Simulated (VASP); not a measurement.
**A VASP study of Sn (PBE + D3(BJ)): structure first, properties next**

How well does PBE + D3(BJ) reproduce what experiment finds for Sn? The cell is relaxed first, and properties follow on it. The steps: relaxing cell and atoms (PBE + D3(BJ)), single point with fields (PBE + D3(BJ)), band structure (PBE + D3(BJ)), density of states (PBE + D3(BJ)), zone-centre phonons (PBE + D3(BJ)), independent-particle dielectric function (PBE + D3(BJ)) and electric field gradients (PBE + D3(BJ)). The start is a cell from a database of measured crystal structures.

Main program and level: VASP 6.6.1; PBE with D3(BJ); plane waves and PAW (Sn_d).

**What experiment says.**

For Sn, beta-Sn, body-centred tetragonal (literature value for beta-tin), “Diffuse scattering in metallic tin polymorphs” (2013, arxiv:1310.3080) quotes earlier work: lattice constant c (along c, experimental column) 3.182 Å.

The database entry behind the starting cell differs from later determinations by our own check (about 0.15 % long, nanocrystals), so it need not match the best structure at ambient conditions.

## Step 1: Set-up

Before any relaxation, the start is as follows. Symmetry: I4_1/amd, No. 141, tetragonal system. Conventional cell: a = 5.839 Å, b = 5.839 Å, c = 3.188 Å, α = 90.00°, β = 90.00°, γ = 90.00°. Sn has 6 Sn at 3.03 to 3.19 Å nearest.

Coordinates:

```xyz
2
Lattice="-2.9196 2.9196 1.5938 2.9196 -2.9196 1.5938 2.9196 2.9196 -1.5938" Properties=species:S:1:pos:R:3 pbc="T T T"
Sn    0.0000    0.0000    0.0000
Sn    0.0000    2.9196    0.7969
```

## Step 2: Relaxing cell and atoms (PBE + D3(BJ))

The start need not lie at this functional's minimum. ISIF = 3 frees volume, shape and positions, and EDIFFG sets the threshold on forces and stress at which the search stops. PBE, the usual starting point, adds the gradient of the density. A dispersion term adds the long-range attraction that semilocal functionals lack. D3 with Becke-Johnson damping keeps a finite attraction at short range.

Contents of INCAR:

```
SYSTEM = Sn
PREC = Accurate
ENCUT = 400
EDIFF = 1E-06
NELM = 100
ISMEAR = 1
SIGMA = 0.2
LREAL = .FALSE.
ALGO = Normal
GGA = PE
IVDW = 12
NBANDS = 20
LORBIT = 11
LWAVE = .FALSE.
LCHARG = .FALSE.
KPAR = 2
IBRION = 2
NSW = 60
ISIF = 3
EDIFFG = -0.01
```

Contents of POSCAR:

```
Sn
1.0
   -2.9196440750      2.9196440750      1.5938000000
    2.9196440750     -2.9196440750      1.5938000000
    2.9196440750      2.9196440750     -1.5938000000
Sn
2
Direct
    0.0000000000      0.0000000000      0.0000000000
    0.7500000000      0.2500000000      0.5000000000
```

Contents of KPOINTS:

```
Automatic mesh
0
Gamma
8 8 8
0 0 0
```

PAW data sets: Sn_d (PBE family, release 64).

Launch:

```console
$ mpirun -np 2 vasp_std
```

What it wrote:

```text
[banner, memory and clock lines left out]
running    2 mpi-ranks, on    1 nodes
 distrk:  each k-point on    1 cores,    2 groups
 distr:  one band on    1 cores,    1 groups

 POSCAR found type information on POSCAR Sn
 POSCAR found :  1 types and       2 ions
 LDA part: xc-table for (Slater+PW92), standard interpolation
 POSCAR, INCAR and KPOINTS ok, starting setup
 FFT: planning ... GRIDC
 FFT: planning ... GRID_SOFT
 FFT: planning ... GRID
 WAVECAR not read
 entering main loop
       N       E                     dE             d eps       ncg     rms          rms(c)
DAV:   1     0.198117694994E+03    0.19812E+03   -0.12773E+04  2396   0.189E+03
DAV:   2     0.116482441500E+02   -0.18647E+03   -0.18307E+03  2384   0.403E+02
DAV:   3    -0.702156817246E+01   -0.18670E+02   -0.18533E+02  2700   0.128E+02
DAV:   4    -0.757565393589E+01   -0.55409E+00   -0.55371E+00  2652   0.249E+01
DAV:   5    -0.759787063504E+01   -0.22217E-01   -0.22216E-01  3344   0.450E+00    0.238E+00
DAV:   6    -0.758193361537E+01    0.15937E-01   -0.31829E-02  3200   0.260E+00    0.133E+00
DAV:   7    -0.757796494131E+01    0.39687E-02   -0.19040E-02  3192   0.201E+00    0.166E-01
DAV:   8    -0.757789377090E+01    0.71170E-04   -0.19634E-03  2888   0.606E-01    0.368E-02
DAV:   9    -0.757790088753E+01   -0.71166E-05   -0.58798E-05  3116   0.720E-02    0.122E-02
DAV:  10    -0.757789976910E+01    0.11184E-05   -0.68093E-06  2880   0.349E-02    0.121E-03
DAV:  11    -0.757789987187E+01   -0.10277E-06   -0.27721E-07  1628   0.698E-03
   1 F= -.83561237E+01 E0= -.83559825E+01  d E =-.835612E+01
 curvature:   0.00 expect dE= 0.000E+00 dE for cont linesearch  0.000E+00
 trial: gam= 0.00000 g(F)=  0.354E-49 g(S)=  0.355E-02 ort = 0.000E+00 (trialstep = 0.100E+01)
 search vector abs. value=  0.355E-02
 bond charge predicted
       N       E                     dE             d eps       ncg     rms          rms(c)
DAV:   1    -0.760143858941E+01   -0.23539E-01   -0.54816E-01  2768   0.601E+00    0.703E-01
DAV:   2    -0.758817443034E+01    0.13264E-01   -0.27701E-02  2836   0.235E+00    0.438E-01
DAV:   3    -0.758074737031E+01    0.74271E-02   -0.15017E-02  3144   0.180E+00    0.503E-02
DAV:   4    -0.758096503708E+01   -0.21767E-03   -0.29541E-03  2604   0.620E-01    0.314E-02
DAV:   5    -0.758096163833E+01    0.33987E-05   -0.81913E-05  3496   0.142E-01    0.838E-03
DAV:   6    -0.758096200315E+01   -0.36482E-06   -0.48007E-06  2536   0.297E-02
   2 F= -.83589547E+01 E0= -.83593216E+01  d E =-.283108E-02
[...]
3 F= -.83599511E+01 E0= -.83604638E+01  d E =-.382740E-02
 curvature:  -0.97 expect dE=-0.496E-04 dE for cont linesearch -0.446E-04
 ZBRENT: extrapolating
 opt :   1.9867  next Energy=    -8.359993 (dE=-0.387E-02)
 bond charge predicted
       N       E                     dE             d eps       ncg     rms          rms(c)
DAV:   1    -0.758301510885E+01   -0.92945E-03   -0.22858E-02  2736   0.122E+00    0.144E-01
DAV:   2    -0.758246666487E+01    0.54844E-03   -0.11560E-03  2868   0.531E-01    0.896E-02
DAV:   3    -0.758215540886E+01    0.31126E-03   -0.61532E-04  3136   0.374E-01    0.101E-02
DAV:   4    -0.758216449492E+01   -0.90861E-05   -0.12576E-04  2564   0.131E-01    0.633E-03
DAV:   5    -0.758216421352E+01    0.28141E-06   -0.28619E-06  2236   0.275E-02
   4 F= -.83600027E+01 E0= -.83605086E+01  d E =-.387899E-02
 curvature:  -0.90 expect dE=-0.131E-04 dE for cont linesearch -0.516E-06
 trial: gam=-0.00859 g(F)=  0.429E-49 g(S)=  0.146E-04 ort = 0.451E-04 (trialstep = 0.120E+01)
 search vector abs. value=  0.141E-04
 reached required accuracy - stopping structural energy minimisation
```

It took 24 s on 2 MPI ranks of Intel Xeon 6975P-C (Granite Rapids), shared host; peak memory 0.36 GiB.

Lines that name or quote the potential files are left out of all logs, and their timing lines are given in words.

OUTCAR, selected parts (step 2):

```text
ion  position               nearest neighbor table
   1  0.000  0.000  0.000-   2 3.03   2 3.03   2 3.03   2 3.03
   2  0.750  0.250  0.500-   1 3.03   1 3.03   1 3.03   1 3.03

  LATTYP: Found a body centered tetragonal cell.
 ALAT       =     5.8392881500
 C/A-ratio  =     0.5458884573

 Subroutine GETGRP returns: Found 16 space group operations
 (whereof  8 operations were pure point group operations)

The static configuration has the point symmetry D_2d.
 The point group associated with its full space group is D_4h.

 Found     59 irreducible k-points:

   k-points           NKPTS =     59   k-points in BZ     NKDIM =     59   number of bands    NBANDS=     20

   dimension x,y,z NGX =    30 NGY =   30 NGZ =   30
   dimension x,y,z NGXF=    60 NGYF=   60 NGZF=   60

   ENCUT  =  400.0 eV  29.40 Ry    5.42 a.u.   7.22  7.22  7.22*2*pi/ulx,y,z

   NELECT =      28.0000    total number of electrons

 k-points in reciprocal lattice and weights: Automatic mesh
   0.00000000  0.00000000  0.00000000       0.002
   0.12500000  0.00000000  0.00000000       0.016
   0.25000000  0.00000000  0.00000000       0.016
   0.37500000  0.00000000 -0.00000000       0.016
   0.50000000  0.00000000  0.00000000       0.008
   0.12500000  0.12500000  0.00000000       0.016
   0.25000000  0.12500000 -0.00000000       0.031
   0.37500000  0.12500000  0.00000000       0.031
   0.50000000  0.12500000 -0.00000000       0.031
[...]
-0.37500000 -0.37500000  0.37500000       0.004
   0.50000000  0.50000000  0.50000000       0.002

 Edisp (eV)   -0.77786

 average (electrostatic) potential at core
       1 -99.0874       2 -99.0874

 E-fermi :   7.9164

 k-point     1 :       0.0000    0.0000    0.0000
  band No.  band energies     occupation
    ...
     10     -13.2023      2.00000
     11      -3.1670      2.00000
     12       4.5627      2.00000
     13       6.0686      2.00000
     14       6.0686      2.00000
     15      11.0146     -0.00000
     16      14.3613      0.00000
     17      14.3613      0.00000
     18      14.4258      0.00000
     19      14.5189      0.00000
    ...

 k-point     2 :       0.1250    0.0000    0.0000
  band No.  band energies     occupation
    ...
     10     -13.2126      2.00000
     11      -2.8650      2.00000
     12       4.1579      2.00000
     13       6.0782      2.00000
     14       7.0296      2.00000
     15      11.5268     -0.00000
     16      12.0692      0.00000
     17      12.5321      0.00000
     18      13.6328      0.00000
     19      14.1034      0.00000
    ...

 k-point     3 :       0.2500    0.0000    0.0000
  band No.  band energies     occupation
    ...
      9     -13.3370      2.00000
     10     -13.2366      2.00000
     11      -1.9624      2.00000
     12       3.8485      2.00000
     13       6.1984      2.00000
     14       8.3862     -0.00443
     15       8.9844     -0.00000
     16      10.0435     -0.00000
     17      12.2513      0.00000
     18      12.3803      0.00000
    ...

 Edisp (eV)   -0.77784

  Total       0.01221     0.01221     0.01749     0.00000    -0.00000     0.00000
  in kB       0.35972     0.35972     0.51526     0.00000    -0.00000     0.00000
  external pressure =        0.41 kB  Pullay stress =        0.00 kB

  energy-cutoff  :      400.00
  volume of cell :       54.38
      direct lattice vectors                 reciprocal lattice vectors
    -2.898444162  2.898444162  1.618121838     0.000000000  0.172506342  0.309000218
     2.898444162 -2.898444162  1.618121838     0.172506342  0.000000000  0.309000218
     2.898444162  2.898444162 -1.618121838     0.172506342  0.172506342  0.000000000

 POSITION                                       TOTAL-FORCE (eV/Angst)
 -----------------------------------------------------------------------------------
      0.00000      0.00000      0.00000        -0.000000     -0.000000     -0.000000
     -0.00000      2.89844      0.80906         0.000000      0.000000      0.000000
 -----------------------------------------------------------------------------------
    total drift:                                0.000000     -0.000000      0.000000

  FREE ENERGIE OF THE ION-ELECTRON SYSTEM (eV)
  ---------------------------------------------------
  free  energy   TOTEN  =        -8.3600026527 eV

  energy  without entropy=       -8.3615205061  energy(sigma->0) =       -8.36050860

 reached required accuracy - stopping structural energy minimisation

 total charge
# of ion       s       p       d       tot
------------------------------------------
    1        1.234   1.018   9.975  12.227
    2        1.234   1.018   9.975  12.227
--------------------------------------------------
tot          2.468   2.035  19.951  24.454

[... 3 further parts left out ...]
```

The k-mesh is coarse for a metal. Dispersion corrections of this kind ignore metallic screening and tend to overbind metals. The run keeps the 16 symmetry operations of its start, so it cannot find a distortion of lower symmetry.

The steps of the relaxation:

```
step  energy less that of the first step (eV)  largest force (eV/Å)  pressure (GPa)  volume (Å³)
   1                                   0.0000                0.0000            0.02        54.34
   2                                  -0.0028                0.0000            0.02        54.36
   3                                  -0.0038                0.0000            0.03        54.37
   4                                  -0.0039                0.0000            0.04        54.38
```

```csv
"conventional cell, symmetrised",before,after,change
a (Å),5.839,5.797,-0.7 %
b (Å),5.839,5.797,-0.7 %
c (Å),3.188,3.236,+1.5 %
volume (Å³/atom),27.17,27.19,+0.1 %
```

The relaxed structure:

```xyz
2
Lattice="-2.8984 2.8984 1.6181 2.8984 -2.8984 1.6181 2.8984 2.8984 -1.6181" Properties=species:S:1:pos:R:3 pbc="T T T"
Sn    0.0000    0.0000    0.0000
Sn    0.0000    2.8984    0.8091
```

Numbers from this step:

| Property | Result |
| --- | --- |
| electrons | 28 |
| bands | 20 |
| irreducible k-points | 59 |
| symmetry operations | 16 |
| free energy (TOTEN) | -8.360 eV |
| energy at zero smearing | -8.361 eV |
| Fermi energy | 7.916 eV |
| pressure | 0.04116 GPa |
| metallic | yes |
| SCF cycles over all ionic steps | 28 |

It ends with forces that vanish by symmetry and a pressure of 0.04 GPa. The volume lies +0.1 % from that of the database's start.

## Step 3: Single point with fields (PBE + D3(BJ))

The relaxed cell gets a fresh self-consistent run, on a basis set for its own volume, to fix the density and to check the remaining stress.

Changes to INCAR since step 2:

```diff
@@ -14,7 +14,5 @@
 LWAVE = .FALSE.
-LCHARG = .FALSE.
-KPAR = 2
-IBRION = 2
-NSW = 60
-ISIF = 3
-EDIFFG = -0.01
+LCHARG = .TRUE.
+ISIF = 2
+LELF = .TRUE.
+LVHAR = .TRUE.
```

Contents of POSCAR:

```
Sn
1.0
   -2.8984441621      2.8984441621      1.6181218377
    2.8984441621     -2.8984441621      1.6181218377
    2.8984441621      2.8984441621     -1.6181218377
Sn
2
Direct
    0.0000000000      0.0000000000      0.0000000000
    0.7500000000      0.2500000000      0.5000000000
```

KPOINTS is that of step 2.

Launch:

```console
$ mpirun -np 2 vasp_std
```

What it wrote:

```text
[banner, memory and clock lines left out]
running    2 mpi-ranks, on    1 nodes
 distrk:  each k-point on    2 cores,    1 groups
 distr:  one band on    1 cores,    2 groups

 POSCAR found type information on POSCAR Sn
 POSCAR found :  1 types and       2 ions
 LDA part: xc-table for (Slater+PW92), standard interpolation
 POSCAR, INCAR and KPOINTS ok, starting setup
 FFT: planning ... GRIDC
 FFT: planning ... GRID_SOFT
 FFT: planning ... GRID
 WAVECAR not read
 entering main loop
       N       E                     dE             d eps       ncg     rms          rms(c)
DAV:   1     0.200391368249E+03    0.20039E+03   -0.12687E+04  2400   0.188E+03
DAV:   2     0.118979854540E+02   -0.18849E+03   -0.18542E+03  2376   0.411E+02
DAV:   3    -0.702990660919E+01   -0.18928E+02   -0.18829E+02  2680   0.128E+02
DAV:   4    -0.758098839654E+01   -0.55108E+00   -0.55082E+00  2668   0.246E+01
DAV:   5    -0.760323052361E+01   -0.22242E-01   -0.22242E-01  3276   0.453E+00    0.240E+00
DAV:   6    -0.758665991476E+01    0.16571E-01   -0.32240E-02  3220   0.261E+00    0.134E+00
DAV:   7    -0.758232636503E+01    0.43335E-02   -0.19761E-02  3188   0.205E+00    0.166E-01
DAV:   8    -0.758227298820E+01    0.53377E-04   -0.21490E-03  2864   0.625E-01    0.360E-02
DAV:   9    -0.758227879522E+01   -0.58070E-05   -0.63538E-05  3172   0.780E-02    0.132E-02
DAV:  10    -0.758227789072E+01    0.90450E-06   -0.80141E-06  2984   0.354E-02
   1 F= -.83601163E+01 E0= -.83606225E+01  d E =0.151863E-02
```

Elapsed: 9.4 s, on 2 MPI ranks; peak memory 0.29 GiB; 18 s of CPU time.

OUTCAR, selected parts (step 3):

```text
  LATTYP: Found a body centered tetragonal cell.
 ALAT       =     5.7968883242
 C/A-ratio  =     0.5582725584

 Found     59 irreducible k-points:

   ENCUT  =  400.0 eV  29.40 Ry    5.42 a.u.   7.19  7.19  7.19*2*pi/ulx,y,z

   NELECT =      28.0000    total number of electrons

 E-fermi :   7.9164

 k-point     1 :       0.0000    0.0000    0.0000
  band No.  band energies     occupation
    ...
     10     -13.2025      2.00000
     11      -3.1670      2.00000
     12       4.5627      2.00000
     13       6.0685      2.00000
     14       6.0685      2.00000
     15      11.0145     -0.00000
     16      14.3613      0.00000
     17      14.3613      0.00000
     18      14.4259      0.00000
     19      14.5191      0.00000
    ...

 k-point     2 :       0.1250    0.0000    0.0000
  band No.  band energies     occupation
    ...
     10     -13.2128      2.00000
     11      -2.8650      2.00000
     12       4.1579      2.00000
     13       6.0781      2.00000
     14       7.0296      2.00000
     15      11.5267     -0.00000
     16      12.0692      0.00000
     17      12.5321      0.00000
     18      13.6328      0.00000
     19      14.1033      0.00000
    ...

 Edisp (eV)   -0.77784

  Total      -0.00119    -0.00119     0.02050     0.00000     0.00000     0.00000
  in kB      -0.03493    -0.03493     0.60392     0.00000     0.00000     0.00000
  external pressure =        0.18 kB  Pullay stress =        0.00 kB

 POSITION                                       TOTAL-FORCE (eV/Angst)
 -----------------------------------------------------------------------------------
      0.00000      0.00000      0.00000         0.000000     -0.000000     -0.000000
      0.00000      2.89844      0.80906        -0.000000      0.000000      0.000000
 -----------------------------------------------------------------------------------
    total drift:                                0.000000     -0.000000      0.000000

  FREE ENERGIE OF THE ION-ELECTRON SYSTEM (eV)
  ---------------------------------------------------
  free  energy   TOTEN  =        -8.3601163299 eV

  energy  without entropy=       -8.3616349610  energy(sigma->0) =       -8.36062254

[... 6 parts as in an earlier step ...]

[... 7 further parts left out ...]
```

Numbers from this step:

- SCF cycles: 10
- pressure: 0.01780 GPa

Valence electrons inside each PAW sphere by angular momentum. Sphere charges, by row:

```
atom  s (e)  p (e)  d (e)  tot (e)
 Sn1  1.234  1.018  9.975    12.23
 Sn2  1.234  1.018  9.975    12.23
```

ELF in the ac plane of the conventional cell at fractional y = 0.000, with atoms of Sn within 0.2 Å of it. It is the smooth field of the valence electrons, not physical close to the nuclei.

Ten even steps from '_' (0.12) to '@' (0.51), each cell a mean:
```
__::##%%@@%%##--::++%%@@@@%%++__
++####@@@@%%==__....##%%@@%%##**
##**########++____::########**##
##**++--==**##++++****++====**##
****==::..==++**##**++::..--++**
####++--::--++**##**==::::==**##
::++##**++++**********++******--
::..####@@############%%%%##==__
```
Columns run along a (5.8 Å), rows up along c (3.2 Å), edges of the conventional cell, whose origin can differ from the input's. Atoms in or near the plane, at fractional coordinates: Sn at (0.00, 0.00), Sn at (0.50, 0.75).

Valence density in the ac plane of the conventional cell at fractional y = 0.000, with atoms of Sn within 0.2 Å of it. It is the smooth field of the valence electrons, not physical close to the nuclei.

Values in e/Å³, 8 rows by 16 columns, each cell a mean:
```
 9  4  1  0  0  0  1  4  5  3  1  0  0  1  3  7
 3  1  0  0  0  1  3  9 10  6  1  0  0  0  1  2
 0  0  0  0  0  1  3  7  9  5  1  0  0  0  0  0
 0  0  0  0  0  0  1  2  3  1  0  0  0  0  0  0
 0  0  0  0  0  0  0  0  0  0  0  0  0  0  0  0
 1  0  0  0  0  0  0  0  0  0  0  0  0  0  0  1
 5  3  1  0  0  0  0  0  0  0  0  0  0  0  1  4
10  6  1  0  0  0  0  1  1  0  0  0  0  1  3  9
```
Columns run along a (5.8 Å), rows up along c (3.2 Å), edges of the conventional cell, whose origin can differ from the input's. Atoms in or near the plane, at fractional coordinates: Sn at (0.00, 0.00), Sn at (0.50, 0.75).

Electrostatic potential energy in the ac plane of the conventional cell at fractional y = 0.000, with atoms of Sn within 0.2 Å of it. With pseudopotentials it is smooth inside the atoms' cores, unlike the true potential.

Ten even steps from '0' (-99 eV) to '9' (2 eV), each cell a mean:
```
0269985224799840
4689973001699974
8999984002699998
9999997445899999
9999999889999999
7899999999999987
2479999999999852
0169998778999730
```
Columns run along a (5.8 Å; values clipped at the 3rd and 97th percentile), rows up along c (3.2 Å), edges of the conventional cell, whose origin can differ from the input's. Atoms in or near the plane, at fractional coordinates: Sn at (0.00, 0.00), Sn at (0.50, 0.75).

In this run the pressure is 0.02 GPa, small enough to go on.

[end of part 1 of 4]

[Lines on the potential files, build, host, timing and source positions are cut from VASP's logs without a mark.]

[Logs are printed without paths, hosts, clocks, repeated set-up lines and the standing remarks that a program may print on its own settings, such as how far it seeks lower states.]

[Hosts, paths, dates, database ids (printed as entryN), source tags and the programs' standing remarks are cut or masked in the printed files.]

[A measured line is paired with the nearest computed mode of its activity, which favours agreement.]

[In band tables of VASP the shares of atoms and orbitals are scaled to a sum of 1 inside the atoms' spheres.]
